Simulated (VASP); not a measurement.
# AgS: structure and properties in VASP, part 2 of 3

What structure does AgS take at this level, and what are its properties? The cell is invented: it takes the structure of a Materials Project entry for CuS (space group 225 there), with some of its atoms replaced by other elements, volume scaled by an estimate. It may not be a known or stable phase. Left out of this account: 1 further run (relaxation: it shows nothing beyond the runs told).

VASP 6.6.1; AM05; plane waves and PAW (Ag, S); invented cell.

Still holding for the runs below: This run has no spin polarisation. Its electron count is odd, so without a moment it is a metal by construction. The k-mesh is coarse for a metal.

So far. Step 2 (Rough relaxation of the start cell): It ends with forces that vanish by symmetry and a pressure of 0.36 GPa. Step 3 (Relaxing cell and atoms (AM05)): It ends with forces that vanish by symmetry and a pressure of -0.09 GPa. The relaxed cell has a = 5.177 Å (conventional setting).

**4. Density, ELF and potential (AM05)**

A single point on the relaxed cell gives a clean self-consistent state, with density, ELF and potential written out.

INCAR reads:

```
SYSTEM = AgS
PREC = Accurate
ENCUT = 400
EDIFF = 1E-06
NELM = 100
ISMEAR = 0
SIGMA = 0.05
LREAL = .FALSE.
ALGO = Normal
GGA = AM
NBANDS = 14
LORBIT = 11
LWAVE = .FALSE.
LCHARG = .TRUE.
ISIF = 2
LELF = .TRUE.
LVHAR = .TRUE.
```

POSCAR reads:

```
AgS
1.0
    0.0000000000      2.5883250713      2.5883250713
    2.5883250713      0.0000000000      2.5883250713
    2.5883250713      2.5883250713      0.0000000000
Ag S
1 1
Direct
    0.0000000000      0.0000000000      0.0000000000
    0.5000000000      0.5000000000      0.5000000000
```

KPOINTS reads:

```
Automatic mesh
0
Gamma
8 8 8
0 0 0
```

Potentials, in the order of the species: Ag and S (PBE family, release 64).

Run with:

```
> mpirun -np 1 vasp_std
```

The program printed:

```text
[... set-up lines as in an earlier step ...]
 entering main loop
       N       E                     dE             d eps       ncg     rms          rms(c)
DAV:   1     0.649676827320E+02    0.64968E+02   -0.67617E+03   884   0.857E+02
DAV:   2    -0.592151925892E+01   -0.70889E+02   -0.65771E+02  1022   0.197E+02
DAV:   3    -0.782300609543E+01   -0.19015E+01   -0.18955E+01   992   0.338E+01
DAV:   4    -0.783444878798E+01   -0.11443E-01   -0.11442E-01   956   0.296E+00
DAV:   5    -0.783458280552E+01   -0.13402E-03   -0.13402E-03  1004   0.308E-01    0.108E+01
DAV:   6    -0.710279400380E+01    0.73179E+00   -0.28180E+00   938   0.246E+01    0.858E+00
DAV:   7    -0.707875628569E+01    0.24038E-01   -0.28203E-01   848   0.616E+00    0.423E+00
DAV:   8    -0.707243818342E+01    0.63181E-02   -0.16315E-02   920   0.114E+00    0.736E-01
DAV:   9    -0.707156934017E+01    0.86884E-03   -0.14632E-03   968   0.596E-01    0.157E-01
DAV:  10    -0.707160593027E+01   -0.36590E-04   -0.49717E-04   860   0.178E-01    0.639E-02
DAV:  11    -0.707158930457E+01    0.16626E-04   -0.44454E-05   968   0.785E-02    0.329E-02
DAV:  12    -0.707158612772E+01    0.31769E-05   -0.91832E-06   884   0.201E-02    0.117E-02
DAV:  13    -0.707158584221E+01    0.28551E-06   -0.10008E-06   640   0.126E-02
   1 F= -.70715858E+01 E0= -.70711941E+01  d E =-.783397E-03
```

Run time: 4.8 s. Hardware: 1 MPI rank of AMD EPYC 9R45, shared host; peak memory 0.11 GiB.

Parts of OUTCAR (step 4):

```text
  LATTYP: Found a face centered cubic cell.
 ALAT       =     5.1766501426

The static configuration has the point symmetry O_h .

 Found     29 irreducible k-points:

   ENCUT  =  400.0 eV  29.40 Ry    5.42 a.u.   5.97  5.97  5.97*2*pi/ulx,y,z

   NELECT =      17.0000    total number of electrons

 E-fermi :   7.0332

 k-point     1 :       0.0000    0.0000    0.0000
  band No.  band energies     occupation
    ...
      5       2.5449      2.00000
      6       2.5449      2.00000
      7       5.7802      2.00000
      8       5.7802      2.00000
      9       5.7802      2.00000
     10       9.6201      0.00000
     11      17.2201      0.00000
     12      17.2201      0.00000
     13      17.2201      0.00000
     14      18.3650      0.00000

 k-point     2 :       0.1250    0.0000    0.0000
  band No.  band energies     occupation
    ...
      5       2.6178      2.00000
      6       2.6178      2.00000
      7       5.0033      2.00000
      8       6.1575      2.00000
      9       6.1575      2.00000
     10      10.5721      0.00000
     11      15.8238      0.00000
     12      16.9895      0.00000
     13      16.9895      0.00000
     14      18.9698      0.00000

  Total       -0.0262226     -0.0262226     -0.0262226      0.0000000      0.0000000     -0.0000000
  in kB       -1.2114353     -1.2114353     -1.2114353      0.0000000      0.0000000     -0.0000000
  external PRESSURE =      -1.2114353 kB  Pullay stress =       0.0000000 kB

  energy-cutoff  :      400.00
  volume of cell :       34.68
      direct lattice vectors                 reciprocal lattice vectors
     0.000000000  2.588325071  2.588325071    -0.193175118  0.193175118  0.193175118
     2.588325071  0.000000000  2.588325071     0.193175118 -0.193175118  0.193175118
     2.588325071  2.588325071  0.000000000     0.193175118  0.193175118 -0.193175118

 POSITION                                       TOTAL-FORCE (eV/Angst)
 -----------------------------------------------------------------------------------
      0.00000      0.00000      0.00000        -0.000000      0.000000      0.000000
      2.58833      2.58833      2.58833         0.000000     -0.000000     -0.000000
 -----------------------------------------------------------------------------------
    total drift:                                0.000000     -0.000000     -0.000000

  FREE ENERGIE OF THE ION-ELECTRON SYSTEM (eV)
  ---------------------------------------------------
  free  energy   TOTEN  =        -7.0715858422 eV

  energy  without entropy=       -7.0708024452  energy(sigma->0) =       -7.07119414

 total charge
# of ion       s       p       d       tot
------------------------------------------
    1        0.367   0.324   9.131   9.823
    2        1.354   2.257   0.000   3.611
--------------------------------------------------
tot          1.721   2.581   9.131  13.434

[... 5 parts as in an earlier step ...]

[... 5 further parts left out ...]
```

This step gave:

```yaml
scf_cycles: 13
free_energy_toten: -7.072 eV
pressure: -0.1211 GPa
```

Valence electrons inside each PAW sphere by angular momentum. Sphere charges, by row:

| atom | s (e) | p (e) | d (e) | tot (e) |
| --- | --- | --- | --- | --- |
| Ag1 | 0.367 | 0.324 | 9.131 | 9.823 |
| S2 | 1.354 | 2.257 | 0 | 3.611 |

Valence density in the ac plane of the conventional cell at fractional y = 0.000, with atoms of Ag and S within 0.2 Å of it. It is the smooth field of the valence electrons, not physical close to the nuclei.

Ten even steps from '0' (0.1 e/Å³) to '9' (6.7 e/Å³), each cell a mean:
```
84100110100027
32000011100012
00000000000000
00000000000000
10000011000000
11000245300011
01100389510010
01000278410011
11000123200001
00000000000000
00000000000000
10000001000001
53000111100024
95100100110038
```
Columns run along a (5.2 Å), rows up along c (5.2 Å), edges of the conventional cell, whose origin can differ from the input's. Atoms in or near the plane, at fractional coordinates: Ag at (0.00, 0.00), Ag at (0.50, 0.50), S at (0.50, 0.00), S at (0.00, 0.50).

ELF in the ac plane of the conventional cell at fractional y = 0.000, with atoms of Ag and S within 0.2 Å of it. It is the smooth field of the valence electrons, not physical close to the nuclei.

Ten even steps from '0' (0.01) to '9' (0.82), each cell a mean:
```
00238976995210
12226999983221
22113688741122
54211233211135
99621222221489
89942200122799
58952100023896
69952100023897
99832211222699
87411222211368
32111355421123
22214899962122
01227998994220
00238965895210
```
Columns run along a (5.2 Å), rows up along c (5.2 Å), edges of the conventional cell, whose origin can differ from the input's. Atoms in or near the plane, at fractional coordinates: Ag at (0.00, 0.00), Ag at (0.50, 0.50), S at (0.50, 0.00), S at (0.00, 0.50).

Electrostatic potential energy in the ac plane of the conventional cell at fractional y = 0.000, with atoms of Ag and S within 0.2 Å of it. With pseudopotentials it is smooth inside the atoms' cores, unlike the true potential.

Values in eV, 14 rows by 14 columns, each cell a mean:
```
-65 -52 -21  -1  -4 -37 -80 -85 -60 -13  -1  -9 -39 -62
-44 -30  -8   1   0 -12 -37 -45 -23  -3   1  -2 -20 -39
-11  -5   1   3   2   0  -4  -6  -2   1   3   2  -2  -9
 -2   0   2   3   3   1  -1  -2   0   2   3   3   1  -1
-17  -7   0   2   1  -8 -21 -25 -14  -2   2   1  -3 -13
-68 -40  -7   0  -5 -30 -52 -56 -41 -14   0  -2 -23 -60
-88 -68 -17  -2 -11 -44 -65 -69 -56 -25  -2  -6 -45 -85
-85 -60 -13  -1  -9 -39 -62 -65 -52 -21  -1  -4 -37 -80
-45 -23  -3   1  -2 -20 -39 -44 -30  -8   1   0 -12 -37
 -6  -2   1   3   2  -2  -9 -11  -5   1   3   2   0  -4
 -2   0   2   3   3   1  -1  -2   0   2   3   3   1  -1
-25 -14  -2   2   1  -3 -13 -17  -7   0   2   1  -8 -21
-56 -41 -14   0  -2 -23 -60 -68 -40  -7   0  -5 -30 -52
-69 -56 -25  -2  -6 -45 -85 -88 -68 -17  -2 -11 -44 -65
```
Columns run along a (5.2 Å; values clipped at the 3rd and 97th percentile), rows up along c (5.2 Å), edges of the conventional cell, whose origin can differ from the input's. Atoms in or near the plane, at fractional coordinates: Ag at (0.00, 0.00), Ag at (0.50, 0.50), S at (0.50, 0.00), S at (0.00, 0.50).

In this run the pressure is -0.12 GPa, small enough to go on.

**5. Bands along the symmetry lines (AM05)**

The mesh alone shows little of the dispersion and can miss band extrema, so KPOINTS_OPT adds a path through the symmetry points after the self-consistent cycle.

INCAR reads:

```
SYSTEM = AgS
PREC = Accurate
ENCUT = 400
EDIFF = 1E-06
NELM = 100
ISMEAR = 0
SIGMA = 0.05
LREAL = .FALSE.
ALGO = Normal
GGA = AM
NBANDS = 20
LORBIT = 11
LWAVE = .FALSE.
LCHARG = .FALSE.
```

POSCAR is that of step 4.

KPOINTS is that of step 4.

KPOINTS_OPT reads:

```
Line mode
16
Line-mode
Reciprocal
  0.00000000   0.00000000   0.00000000 GAMMA
  0.50000000   0.00000000   0.50000000 X

  0.50000000   0.00000000   0.50000000 X
  0.50000000   0.25000000   0.75000000 W

  0.50000000   0.25000000   0.75000000 W
  0.37500000   0.37500000   0.75000000 K

  0.37500000   0.37500000   0.75000000 K
  0.00000000   0.00000000   0.00000000 GAMMA

  0.00000000   0.00000000   0.00000000 GAMMA
  0.50000000   0.50000000   0.50000000 L

  0.50000000   0.50000000   0.50000000 L
  0.62500000   0.25000000   0.62500000 U

  0.62500000   0.25000000   0.62500000 U
  0.50000000   0.25000000   0.75000000 W

  0.50000000   0.25000000   0.75000000 W
  0.50000000   0.50000000   0.50000000 L

  0.50000000   0.50000000   0.50000000 L
  0.37500000   0.37500000   0.75000000 K

  0.62500000   0.25000000   0.62500000 U
  0.50000000   0.00000000   0.50000000 X
```

Run with:

```
> mpirun -np 1 vasp_std
```

The program printed:

```text
[... set-up lines as in an earlier step ...]
 entering main loop
       N       E                     dE             d eps       ncg     rms          rms(c)
DAV:   1     0.773138875372E+02    0.77314E+02   -0.62262E+03  1200   0.603E+02
DAV:   2    -0.511584827844E+01   -0.82430E+02   -0.75185E+02  1332   0.171E+02
DAV:   3    -0.781917094450E+01   -0.27033E+01   -0.26792E+01  1356   0.309E+01
DAV:   4    -0.783443848472E+01   -0.15268E-01   -0.15265E-01  1296   0.255E+00
DAV:   5    -0.783458281531E+01   -0.14433E-03   -0.14433E-03  1344   0.238E-01    0.108E+01
DAV:   6    -0.711284269364E+01    0.72174E+00   -0.16676E+00  1288   0.172E+01    0.860E+00
DAV:   7    -0.707839300712E+01    0.34450E-01   -0.17188E-01  1252   0.400E+00    0.425E+00
DAV:   8    -0.707202983280E+01    0.63632E-02   -0.12829E-02  1312   0.726E-01    0.623E-01
DAV:   9    -0.707156199095E+01    0.46784E-03   -0.35512E-04  1324   0.266E-01    0.176E-01
DAV:  10    -0.707158753784E+01   -0.25547E-04   -0.17130E-04  1316   0.822E-02    0.472E-02
DAV:  11    -0.707158599754E+01    0.15403E-05   -0.12863E-05  1296   0.305E-02    0.157E-02
DAV:  12    -0.707158567627E+01    0.32127E-06   -0.17763E-06  1252   0.768E-03
   1 F= -.70715857E+01 E0= -.70711937E+01  d E =-.784025E-03
 Start KPOINTS_OPT (optional k-point list driver)
k-point batch [1-29\160]
       N       E                     dE             ncg
DAV:   1     0.331219650361E+04   -0.86294E+04     1184
DAV:   2     0.105264154559E+04   -0.22596E+04     1372
DAV:   3     0.983309876777E+03   -0.69332E+02     1360
DAV:   4     0.982900474887E+03   -0.40940E+00     1364
DAV:   5     0.982895804188E+03   -0.46707E-02     1388
DAV:   6     0.982895725495E+03   -0.78693E-04     1388
DAV:   7     0.982895724097E+03   -0.13986E-05     1172
DAV:   8     0.982895723974E+03   -0.12292E-06      872
[...]
k-point batch [146-160\160]
       N       E                     dE             ncg
DAV:   1     0.928341609957E+04   -0.74201E+04      632
DAV:   2     0.812076421363E+04   -0.11627E+04      728
DAV:   3     0.808672505157E+04   -0.34039E+02      728
DAV:   4     0.808653285027E+04   -0.19220E+00      720
DAV:   5     0.808653068619E+04   -0.21641E-02      708
DAV:   6     0.808653064938E+04   -0.36811E-04      732
DAV:   7     0.808653064873E+04   -0.65420E-06      632
```

Elapsed: 19 s, on 1 MPI rank; peak memory 0.13 GiB.

OUTCAR, selected parts (step 5):

```text
   k-points           NKPTS =     29   k-points in BZ     NKDIM =     29   number of bands    NBANDS=     20

   NELECT =      17.0000    total number of electrons

 E-fermi :   7.0332

 k-point     1 :       0.0000    0.0000    0.0000
  band No.  band energies     occupation
    ...
      5       2.5445      2.00000
      6       2.5445      2.00000
      7       5.7803      2.00000
      8       5.7803      2.00000
      9       5.7803      2.00000
     10       9.6198      0.00000
     11      17.2201      0.00000
     12      17.2201      0.00000
     13      17.2201      0.00000
     14      18.3642      0.00000
    ...

  Total       -0.0204206     -0.0204206     -0.0204206      0.0000000      0.0000000      0.0000000
  in kB       -0.9433950     -0.9433950     -0.9433950      0.0000000      0.0000000      0.0000000
  external PRESSURE =      -0.9433950 kB  Pullay stress =       0.0000000 kB

 POSITION                                       TOTAL-FORCE (eV/Angst)
 -----------------------------------------------------------------------------------
      0.00000      0.00000      0.00000        -0.000000     -0.000000      0.000000
      2.58833      2.58833      2.58833         0.000000      0.000000      0.000000
 -----------------------------------------------------------------------------------
    total drift:                                0.000000     -0.000000     -0.000000

  FREE ENERGIE OF THE ION-ELECTRON SYSTEM (eV)
  ---------------------------------------------------
  free  energy   TOTEN  =        -7.0715856763 eV

  energy  without entropy=       -7.0708016508  energy(sigma->0) =       -7.07119366

[... 8 parts as in an earlier step ...]

[... 8 further parts left out ...]
```

Spin-orbit coupling is off here; it would split degenerate levels.

Numbers from this step:

```yaml
scf_cycles: 12
bands: 20
pressure: -0.09434 GPa
```

The electronic bands at the labelled points (eV, zero at the Fermi level; # counts the bands kept):

```csv
point,#5,#6,#7,#8,#9,#10,#11
Γ,-4.49,-1.25,-1.25,-1.25,2.59,10.19,10.19
0.53 of the way,-4.36,-1.70,-1.70,-1.57,4.40,7.69,8.10
X,-3.74,-3.05,-2.79,-2.79,1.63,7.02,11.13
0.53 of the way,-3.45,-3.31,-2.80,-2.22,3.13,7.29,9.83
W,-3.33,-3.02,-3.02,-2.08,5.09,8.07,8.22
0.47 of the way,-3.64,-3.13,-2.73,-1.67,4.33,7.52,8.91
K,-3.83,-3.15,-2.66,-1.09,3.47,7.37,9.36
0.47 of the way,-4.01,-2.56,-1.69,0.83,5.67,7.22,7.57
Γ,-4.49,-1.25,-1.25,-1.25,2.59,10.19,10.19
0.53 of the way,-4.19,-2.94,0.04,0.04,4.62,7.96,8.36
L,-3.92,-3.08,1.04,1.04,3.81,6.59,6.59
0.53 of the way,-3.91,-3.14,-0.95,0.14,4.64,6.38,8.12
U,-3.83,-3.15,-2.66,-1.09,3.47,7.37,9.36
0.53 of the way,-3.64,-3.13,-2.73,-1.67,4.33,7.52,8.91
W,-3.33,-3.02,-3.02,-2.08,5.09,8.07,8.22
0.47 of the way,-3.90,-3.15,-1.21,-0.38,5.42,5.81,8.56
L,-3.92,-3.08,1.04,1.04,3.81,6.59,6.59
0.47 of the way,-3.91,-3.13,-0.62,0.31,4.73,6.17,7.81
K,-3.83,-3.15,-2.66,-1.09,3.47,7.37,9.36
jump to U,-3.83,-3.15,-2.66,-1.09,3.47,7.37,9.36
0.47 of the way,-3.57,-3.55,-2.67,-2.13,2.35,7.13,10.43
X,-3.74,-3.05,-2.79,-2.79,1.63,7.02,11.13
```

Of the projections kept (Ag, S), the largest for each band there; the rest of the weight can lie on other orbitals:

```csv
point,#5,#6,#7,#8,#9,#10,#11
Γ,Ag 1.00,S 0.93,S 0.93,S 0.93,Ag 0.51,Ag 1.00,Ag 1.00
X,Ag 1.00,Ag 0.92,S 0.84,S 0.84,Ag 0.91,Ag 1.00,S 0.79
W,Ag 0.93,Ag 0.70,Ag 0.70,Ag 0.77,Ag 0.60,Ag 0.86,S 0.58
K,Ag 1.00,Ag 0.84,Ag 0.82,S 0.51,Ag 0.80,Ag 0.56,S 0.76
Γ,Ag 1.00,S 0.93,S 0.93,S 0.93,Ag 0.51,Ag 1.00,Ag 1.00
L,Ag 1.00,Ag 0.90,S 0.58,S 0.58,Ag 0.61,Ag 1.00,Ag 1.00
```

There is no gap at this level.

(Continued in part 3 of 3.)

[Lines on the potential files, build, host, timing and source positions are cut from VASP's logs without a mark.]

[Logs are printed without paths, hosts, clocks, repeated set-up lines and the standing remarks that a program may print on its own settings, such as how far it seeks lower states.]

[Hosts, paths, dates, database ids (printed as entryN), source tags and the programs' standing remarks are cut or masked in the printed files.]

[A measured line is paired with the nearest computed mode of its activity, which favours agreement.]

[In band tables of VASP the shares of atoms and orbitals are scaled to a sum of 1 inside the atoms' spheres.]
